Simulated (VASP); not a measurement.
# LuCuSe2 (P3m1) in VASP: single point with PBEsol+D4+U

Aim: the single point of LuCuSe2 with PBEsol+D4+U.

All numbers are computed with VASP 6.6.1; they aren't measurements. Logs are shortened: lines on timing, memory, paths and dates and some standing lists are left out, and cuts for length are marked.

## 1. The cell of the first run

It takes space group P3m1 (No. 156, trigonal). Conventional cell: a = 4.013 Å, b = 4.013 Å, c = 6.353 Å, α = 90.00°, β = 90.00°, γ = 120.00°. Lu (site symmetry 3m) has 6 Se at 2.74 to 2.87 Å and 3 Cu at 3.39 Å within 3.6 Å. Within 3.2 Å of Cu (site symmetry 3m) lie 4 Se at 2.41 to 2.45 Å. Within 3.2 Å of Se (site symmetry 3m) lie 3 Cu at 2.45 Å and 3 Lu at 2.87 Å. Se (site symmetry 3m) has 1 Cu at 2.41 Å and 3 Lu at 2.74 Å within 3.2 Å.

## 2. Single point, PBEsol+D4+U

Input file INCAR:

```
ALGO = Normal
EDIFF = 1E-6
ENCUT = 600
GGA = PS
GGA_COMPAT = False
ISIF = 2
ISMEAR = 0
IVDW = 13
LASPH = True
LCHARG = False
LDAU = True
LDAUJ = 0 0 0
LDAUL = -1 2 -1
LDAUPRINT = 1
LDAUTYPE = 2
LDAUU = 0 6 0
LMAXMIX = 4
LREAL = False
LWAVE = False
NBANDS = 32
NELM = 200
PREC = Accurate
SIGMA = 0.01
```

Input file KPOINTS:

```
k-points
0
Gamma
  5 5 3
```

Input file POSCAR:

```
LuCuSe2
1.0
    4.0128000000      0.0000000000      0.0000000000
   -2.0064000000      3.4751800000      0.0000000000
    0.0000000000      0.0000000000      6.3533700000
Lu Cu Se
1 1 2
Direct
    0.0000000000      0.0000000000      0.7985100000
    0.6666666667      0.3333333333      0.1885100000
    0.3333333333      0.6666666667      0.0649000000
    0.6666666667      0.3333333333      0.5672800000
```

Potentials or basis: VASP PAW PBE potentials, release 64 (Lu, Cu, Se).

Launch:

```sh
$ cat potpaw_PBE.64/Lu/POTCAR potpaw_PBE.64/Cu/POTCAR potpaw_PBE.64/Se/POTCAR > POTCAR
$ mpirun -np 1 vasp_std > vasp.out
```

OUTCAR:

```text
EDIFF = 1E-6
   ENCUT = 600
   GGA = PS
   ISIF = 2
   ISMEAR = 0
   IVDW = 13
   LASPH = True
   LREAL = False
   NELM = 200
   PREC = Accurate

 ion  position               nearest neighbor table
   1  0.000  0.000  0.799-   4 2.74   4 2.74   4 2.74   3 2.87   3 2.87   3 2.87
   2  0.667  0.333  0.189-   4 2.41   3 2.45   3 2.45   3 2.45
   3  0.333  0.667  0.065-   2 2.45   2 2.45   2 2.45   1 2.87   1 2.87   1 2.87
   4  0.667  0.333  0.567-   2 2.41   1 2.74   1 2.74   1 2.74

  LATTYP: Found a hexagonal cell.
 ALAT       =     4.0128000000
 C/A-ratio  =     1.5832760167

  Lattice vectors:

 A1 = (   4.0128000000,   0.0000000000,   0.0000000000)
 A2 = (  -2.0064000000,   3.4751800000,   0.0000000000)
 A3 = (   0.0000000000,   0.0000000000,   6.3533700000)

Analysis of symmetry for initial positions (statically):
=====================================================================
 Subroutine PRICEL returns:
 Original cell was already a primitive cell.

 Routine SETGRP: Setting up the symmetry group for a
 hexagonal supercell.

 Subroutine GETGRP returns: Found  6 space group operations
 (whereof  6 operations were pure point group operations)
 out of a pool of 24 trial point group operations.

The static configuration has the point symmetry C_3v.

Analysis of symmetry for dynamics (positions and initial velocities):
=====================================================================
 Subroutine PRICEL returns:
 Original cell was already a primitive cell.

 Routine SETGRP: Setting up the symmetry group for a
 hexagonal supercell.

 Subroutine GETGRP returns: Found  6 space group operations
 (whereof  6 operations were pure point group operations)
 out of a pool of 24 trial point group operations.

The dynamic configuration has the point symmetry C_3v.

 Subroutine INISYM returns: Found  6 space group operations
 (whereof  6 operations are pure point group operations),
 and found     1 'primitive' translations

----------------------------------------------------------------------------------------

                                     Primitive cell

  volume of cell :      88.5990

  direct lattice vectors                    reciprocal lattice vectors
     4.012800000  0.000000000  0.000000000     0.249202552  0.143877439  0.000000000
    -2.006400000  3.475180000  0.000000000     0.000000000  0.287754879  0.000000000
     0.000000000  0.000000000  6.353370000     0.000000000  0.000000000  0.157396783

  length of vectors
     4.012800000  4.012794163  6.353370000     0.287754460  0.287754879  0.157396783

  position of ions in fractional coordinates (direct lattice)
     0.000000000  0.000000000  0.798510000
     0.666666667  0.333333333  0.188510000
     0.333333333  0.666666667  0.064900000
     0.666666667  0.333333333  0.567280000

  ion indices of the primitive-cell ions
   primitive index   ion index
                 1           1
                 2           2
                 3           3
                 4           4

----------------------------------------------------------------------------------------

 KPOINTS: k-points

Automatic generation of k-mesh.
 Grid dimensions read from file:
 generate k-points for:    5    5    3

 Generating k-lattice:

  Cartesian coordinates                     Fractional coordinates (reciprocal lattice)
     0.049840510  0.028775488  0.000000000     0.200000000  0.000000000  0.000000000
     0.000000000  0.057550976  0.000000000     0.000000000  0.200000000  0.000000000
     0.000000000  0.000000000  0.052465594     0.000000000  0.000000000  0.333333333

  Length of vectors
     0.057550892  0.057550976  0.052465594

  Shift w.r.t. Gamma in fractional coordinates (k-lattice)
     0.000000000  0.000000000  0.000000000

 Subroutine IBZKPT returns following result:
 ===========================================

 Found     12 irreducible k-points:

 Following reciprocal coordinates:
            Coordinates               Weight
  0.000000  0.000000  0.000000      1.000000
  0.200000  0.000000  0.000000      6.000000
  0.400000  0.000000  0.000000      6.000000
  0.200000  0.200000  0.000000      6.000000
  0.400000  0.200000  0.000000      6.000000
  0.000000  0.000000  0.333333      2.000000
  0.200000  0.000000  0.333333      6.000000
  0.000000  0.200000  0.333333      6.000000
  0.400000  0.000000  0.333333      6.000000
  0.000000  0.400000  0.333333      6.000000
  0.200000  0.200000  0.333333     12.000000
  0.400000  0.200000  0.333333     12.000000
   k-points           NKPTS =     12   k-points in BZ     NKDIM =     12   number of bands    NBANDS=     32
   number of dos      NEDOS =    301   number of ions     NIONS =      4
   total plane-waves  NPLWV =  55296
   dimension x,y,z NGX =    32 NGY =   32 NGZ =   54
   dimension x,y,z NGXF=    64 NGYF=   64 NGZF=  108
   ions per type =               1   1   2
   NGX,Y,Z   is equivalent  to a cutoff of  13.26, 13.26, 14.13 a.u.
   NGXF,Y,Z  is equivalent  to a cutoff of  26.51, 26.51, 28.26 a.u.
 SYSTEM =  unknown system
   PREC   = accura    normal or accurate (medium, high low for compatibility)
   ISTART =      0    job   : 0-new  1-cont  2-samecut
   ICHARG =      2    charge: 1-file 2-atom 10-const
   ISPIN  =      1    spin polarized calculation?
   LNONCOLLINEAR =      F non collinear calculations
   LSORBIT =      F    spin-orbit coupling
   LASPH  =      T    aspherical Exc in radial PAW
   ENCUT  =  600.0 eV  44.10 Ry    6.64 a.u.   8.01  8.01 12.69*2*pi/ulx,y,z
   NELM   =    200;   NELMIN=  2; NELMDL= -5     # of ELM steps
   EDIFF  = 0.1E-05   stopping-criterion for ELM
   LREAL  =      F    real-space projection
   EDIFFG = 0.1E-04   stopping-criterion for IOM
   NSW    =      0    number of steps for IOM
   IBRION =     -1    ionic relax: 0-MD 1-quasi-New 2-CG
   NFREE  =      0    steps in history (QN), initial steepest desc. (CG)
   ISIF   =      2    stress and relaxation
   ISYM   =      2    0-nonsym 1-usesym 2-fastsym
   POTIM  = 0.5000    time-step for ionic-motion
   TEBEG  =    0.0;   TEEND  =   0.0 temperature during run
   PSTRESS=    0.0 pullay stress
   NELECT =      48.0000    total number of electrons
   NUPDOWN=      -1.0000    fix difference up-down
   EMIN   =  10.00;   EMAX   =-10.00  energy-range for DOS
   EFERMI =   0.00;   METHOD = LEGACY
   ISMEAR =     0;   SIGMA  =   0.01  broadening in eV -4-tet -1-fermi 0-gaus
   EFERMI_NEDOS =   21; number of points for ismear=-14 and -15
   IALGO  =     38    algorithm
   IMIX   =      4    mixing-type and parameters
     AMIX     =   0.40;   BMIX     =  1.00
     AMIX_MAG =   1.60;   BMIX_MAG =  1.00
  volume/ion in A,a.u.               =      22.15       149.47
  Fermi-wavevector in a.u.,A,eV,Ry     =   1.334583  2.521996 24.233497  1.781112
  Thomas-Fermi vector in A             =   2.463353
   LORBIT       =      0    0 simple, 1 ext, 2 COOP (PROOUT), +10 PAW based schemes
 LDA+U is selected, type is set to LDAUTYPE =  2
   angular momentum for each species LDAUL =    -1    2   -1
   U (eV)           for each species LDAUU =   0.0  6.0  0.0
   J (eV)           for each species LDAUJ =   0.0  0.0  0.0
   GGA     = PS    functional components
   LHFCALC =     F    Hartree Fock is set to
   AEXX    =    0.0000 exact exchange contribution
   IVDW    =    13    specifies the selected vdW correction
   LEPSILON=     F    determine dielectric tensor
   LRPA    =     F    only Hartree local field effects (RPA)
 non-spin polarized calculation
 Gauss-broadening in eV      SIGMA  =   0.01
  energy-cutoff  :      600.00
  volume of cell :       88.60
 maximum number of plane-waves:      2968
   NGX = 17   NGY = 17   NGZ = 25

atom =   2  type =  2  l = 2

 onsite density matrix

spin component  1

  0.9484 -0.0000  0.0000 -0.0063 -0.0000
 -0.0000  0.9529  0.0000 -0.0000 -0.0063
  0.0000  0.0000  0.9434 -0.0000 -0.0000
 -0.0063 -0.0000 -0.0000  0.9529  0.0000
 -0.0000 -0.0063 -0.0000  0.0000  0.9484

spin component  2

  0.9484 -0.0000  0.0000 -0.0063 -0.0000
 -0.0000  0.9529  0.0000 -0.0000 -0.0063
  0.0000  0.0000  0.9434 -0.0000 -0.0000
 -0.0063 -0.0000 -0.0000  0.9529  0.0000
 -0.0000 -0.0063 -0.0000  0.0000  0.9484

 occupancies and eigenvectors

  o =  0.9434  v =  0.0000 -0.0015 -1.0000 -0.0000 -0.0023  0.0000  0.0000  0.0000  0.0000  0.0000      0.0000  0.0000  0.0000  0.0000  0.0000  0.0000  0.0000  0.0000  0.0000  0.0000
  o =  0.9434  v =  0.0000  0.0000  0.0000  0.0000  0.0000  0.0000 -0.0015 -1.0000 -0.0000 -0.0023      0.0000  0.0000  0.0000  0.0000  0.0000  0.0000  0.0000  0.0000  0.0000  0.0000
  o =  0.9440  v =  0.0000  0.5761 -0.0028 -0.0000  0.8174  0.0000  0.0000  0.0000  0.0000  0.0000      0.0000  0.0000  0.0000  0.0000  0.0000  0.0000  0.0000  0.0000  0.0000  0.0000
  o =  0.9440  v =  0.0000  0.0000  0.0000  0.0000  0.0000  0.0000  0.5761 -0.0028 -0.0000  0.8174      0.0000  0.0000  0.0000  0.0000  0.0000  0.0000  0.0000  0.0000  0.0000  0.0000
  o =  0.9440  v =  0.0000  0.0000  0.0000  0.0000  0.0000 -0.8174  0.0000  0.0000 -0.5760 -0.0000      0.0000  0.0000  0.0000  0.0000  0.0000  0.0000  0.0000  0.0000  0.0000  0.0000
  o =  0.9440  v = -0.8174  0.0000  0.0000 -0.5760 -0.0000  0.0000  0.0000  0.0000  0.0000  0.0000      0.0000  0.0000  0.0000  0.0000  0.0000  0.0000  0.0000  0.0000  0.0000  0.0000
  o =  0.9573  v =  0.0000  0.0000  0.0000  0.0000  0.0000  0.0000  0.8174  0.0001  0.0000 -0.5761      0.0000  0.0000  0.0000  0.0000  0.0000  0.0000  0.0000  0.0000  0.0000  0.0000
  o =  0.9573  v =  0.0000  0.8174  0.0001  0.0000 -0.5761  0.0000  0.0000  0.0000  0.0000  0.0000      0.0000  0.0000  0.0000  0.0000  0.0000  0.0000  0.0000  0.0000  0.0000  0.0000
  o =  0.9573  v =  0.5760  0.0000  0.0000 -0.8174 -0.0000  0.0000  0.0000  0.0000  0.0000  0.0000      0.0000  0.0000  0.0000  0.0000  0.0000  0.0000  0.0000  0.0000  0.0000  0.0000
  o =  0.9573  v =  0.0000  0.0000  0.0000  0.0000  0.0000  0.5760  0.0000  0.0000 -0.8174 -0.0000      0.0000  0.0000  0.0000  0.0000  0.0000  0.0000  0.0000  0.0000  0.0000  0.0000

 number of electron      47.9999999 magnetization

 Free energy of the ion-electron system (eV)
  ---------------------------------------------------
  ext. energy  EPLUGINS =         0.00000000
  ---------------------------------------------------
  free energy    TOTEN  =       -19.85686272 eV

  energy without entropy =      -19.85686272  energy(sigma->0) =      -19.85686272

 E-fermi :   3.4103     XC(G=0): -10.2929

 val. band max:        3.2171689131   @ k =   0.0000   0.0000   0.0000
 cond. band min:       4.6269382986   @ k =   0.0000   0.4000   0.3333
 fundamental gap:      1.4097693854
 Fermi energy:         3.4102759775

 k-point     1 :       0.0000    0.0000    0.0000
  band No.  band energies     occupation
      1     -52.9011      2.00000
      2     -23.6402      2.00000
      3     -23.5367      2.00000
      4     -23.5366      2.00000
      5     -10.4403      2.00000
      6      -9.0507      2.00000
[... 24 lines left out ...]
     31       7.6368      0.00000
     32      10.4727      0.00000

 k-point     2 :       0.2000    0.0000    0.0000
  band No.  band energies     occupation
      1     -52.9002      2.00000
      2     -23.6314      2.00000
      3     -23.5758      2.00000
      4     -23.5451      2.00000
      5     -10.1945      2.00000
      6      -9.0205      2.00000
[... 24 lines left out ...]
     31       8.9963      0.00000
     32      10.4598      0.00000

 k-point     3 :       0.4000    0.0000    0.0000
  band No.  band energies     occupation
      1     -52.8988      2.00000
      2     -23.6394      2.00000
      3     -23.6158      2.00000
      4     -23.5588      2.00000
      5      -9.7787      2.00000
      6      -8.9337      2.00000
[... 24 lines left out ...]
     31       9.5812      0.00000
     32      10.4679      0.00000

 k-point     4 :       0.2000    0.2000    0.0000
  band No.  band energies     occupation
      1     -52.8991      2.00000
      2     -23.6203      2.00000
      3     -23.6157      2.00000
      4     -23.5665      2.00000
      5      -9.8620      2.00000
      6      -8.9527      2.00000
[... 234 lines left out ...]
     31       8.5727      0.00000
     32      10.9259      0.00000

 k-point    11 :       0.2000    0.2000    0.3333
  band No.  band energies     occupation
      1     -52.8991      2.00000
      2     -23.6204      2.00000
      3     -23.6157      2.00000
      4     -23.5665      2.00000
      5      -9.8337      2.00000
      6      -8.9805      2.00000
[... 24 lines left out ...]
     31       9.9745      0.00000
     32      10.3887      0.00000

 k-point    12 :       0.4000    0.2000    0.3333
  band No.  band energies     occupation
      1     -52.8984      2.00000
      2     -23.6354      2.00000
      3     -23.6121      2.00000
      4     -23.5857      2.00000
      5      -9.6703      2.00000
      6      -8.8570      2.00000
[... 24 lines left out ...]
     31       9.7745      0.00000
     32      10.1741      0.00000

------------------------ aborting loop because EDIFF is reached ----------------------------------------

  DFT-D4 for vdW energy calculation

  Edisp (eV):   -0.81757

  FORCE on cell =-STRESS in cart. coord.  units (eV):
  Direction    XX          YY          ZZ          XY          YZ          ZX
  --------------------------------------------------------------------------------------
  -------------------------------------------------------------------------------------
  Total      -1.50488    -1.50487    -1.26759     0.00000     0.00000     0.00000
  in kB     -27.21345   -27.21334   -22.92237     0.00000     0.00000     0.00000
  external pressure =      -25.78 kB  Pullay stress =        0.00 kB

 VOLUME and BASIS-vectors are now :
 -----------------------------------------------------------------------------
  energy-cutoff  :      600.00
  volume of cell :       88.60
      direct lattice vectors                 reciprocal lattice vectors
     4.012800000  0.000000000  0.000000000     0.249202552  0.143877439  0.000000000
    -2.006400000  3.475180000  0.000000000     0.000000000  0.287754879  0.000000000
     0.000000000  0.000000000  6.353370000     0.000000000  0.000000000  0.157396783

 POSITION                                       TOTAL-FORCE (eV/Angst)
 -----------------------------------------------------------------------------------
      0.00000      0.00000      5.07323        -0.000000     -0.000000      0.023386
      2.00640      1.15839      1.19767         0.000000      0.000000      0.008201
     -0.00000      2.31679      0.41233        -0.000000      0.000000      0.031176
      2.00640      1.15839      3.60414        -0.000000     -0.000000     -0.062763
 -----------------------------------------------------------------------------------
    total drift:                               -0.000000      0.000155      0.000495

  FREE ENERGIE OF THE ION-ELECTRON SYSTEM (eV)
  ---------------------------------------------------
  free  energy   TOTEN  =       -20.6744319179 eV

  energy  without entropy=      -20.6744319179  energy(sigma->0) =      -20.67443192
```

Wall time 2.1 min (1 thread of Intel Xeon 8481C, shared host); peak memory 0.26 GiB.

What came out:

```yaml
Free_energy: -20.6744 eV
Pressure: -2.6 GPa
Largest_force: 0.063 eV/Å
Band_gap_on_the_k_mesh: 1.41 eV (least direct gap 1.64 eV)
Dispersion_energy_per_atom: -0.204 eV
```

Forces in eV/Å, atoms in the order of the input:
```
Lu   0.000  0.000  0.023
Cu   0.000  0.000  0.008
Se   0.000  0.000  0.031
Se   0.000  0.000 -0.063
```

Stress tensor (GPa, compression positive):
```
-2.72  0.00  0.00
 0.00 -2.72  0.00
 0.00  0.00 -2.29
```

Eigenvalues of the final occupation matrices:
| site | spin | trace | eigenvalues |
| --- | --- | --- | --- |
| site 2 d | 1 | 4.75 | 0.94 0.94 0.94 0.96 0.96 |
| site 2 d | 2 | 4.75 | 0.94 0.94 0.94 0.96 0.96 |

Caveat: the PAW data sets were made with another functional, which shifts forces and pressure a little; spin-orbit coupling is left out, which moves the levels of the heavy elements. A k mesh can miss the band edges.
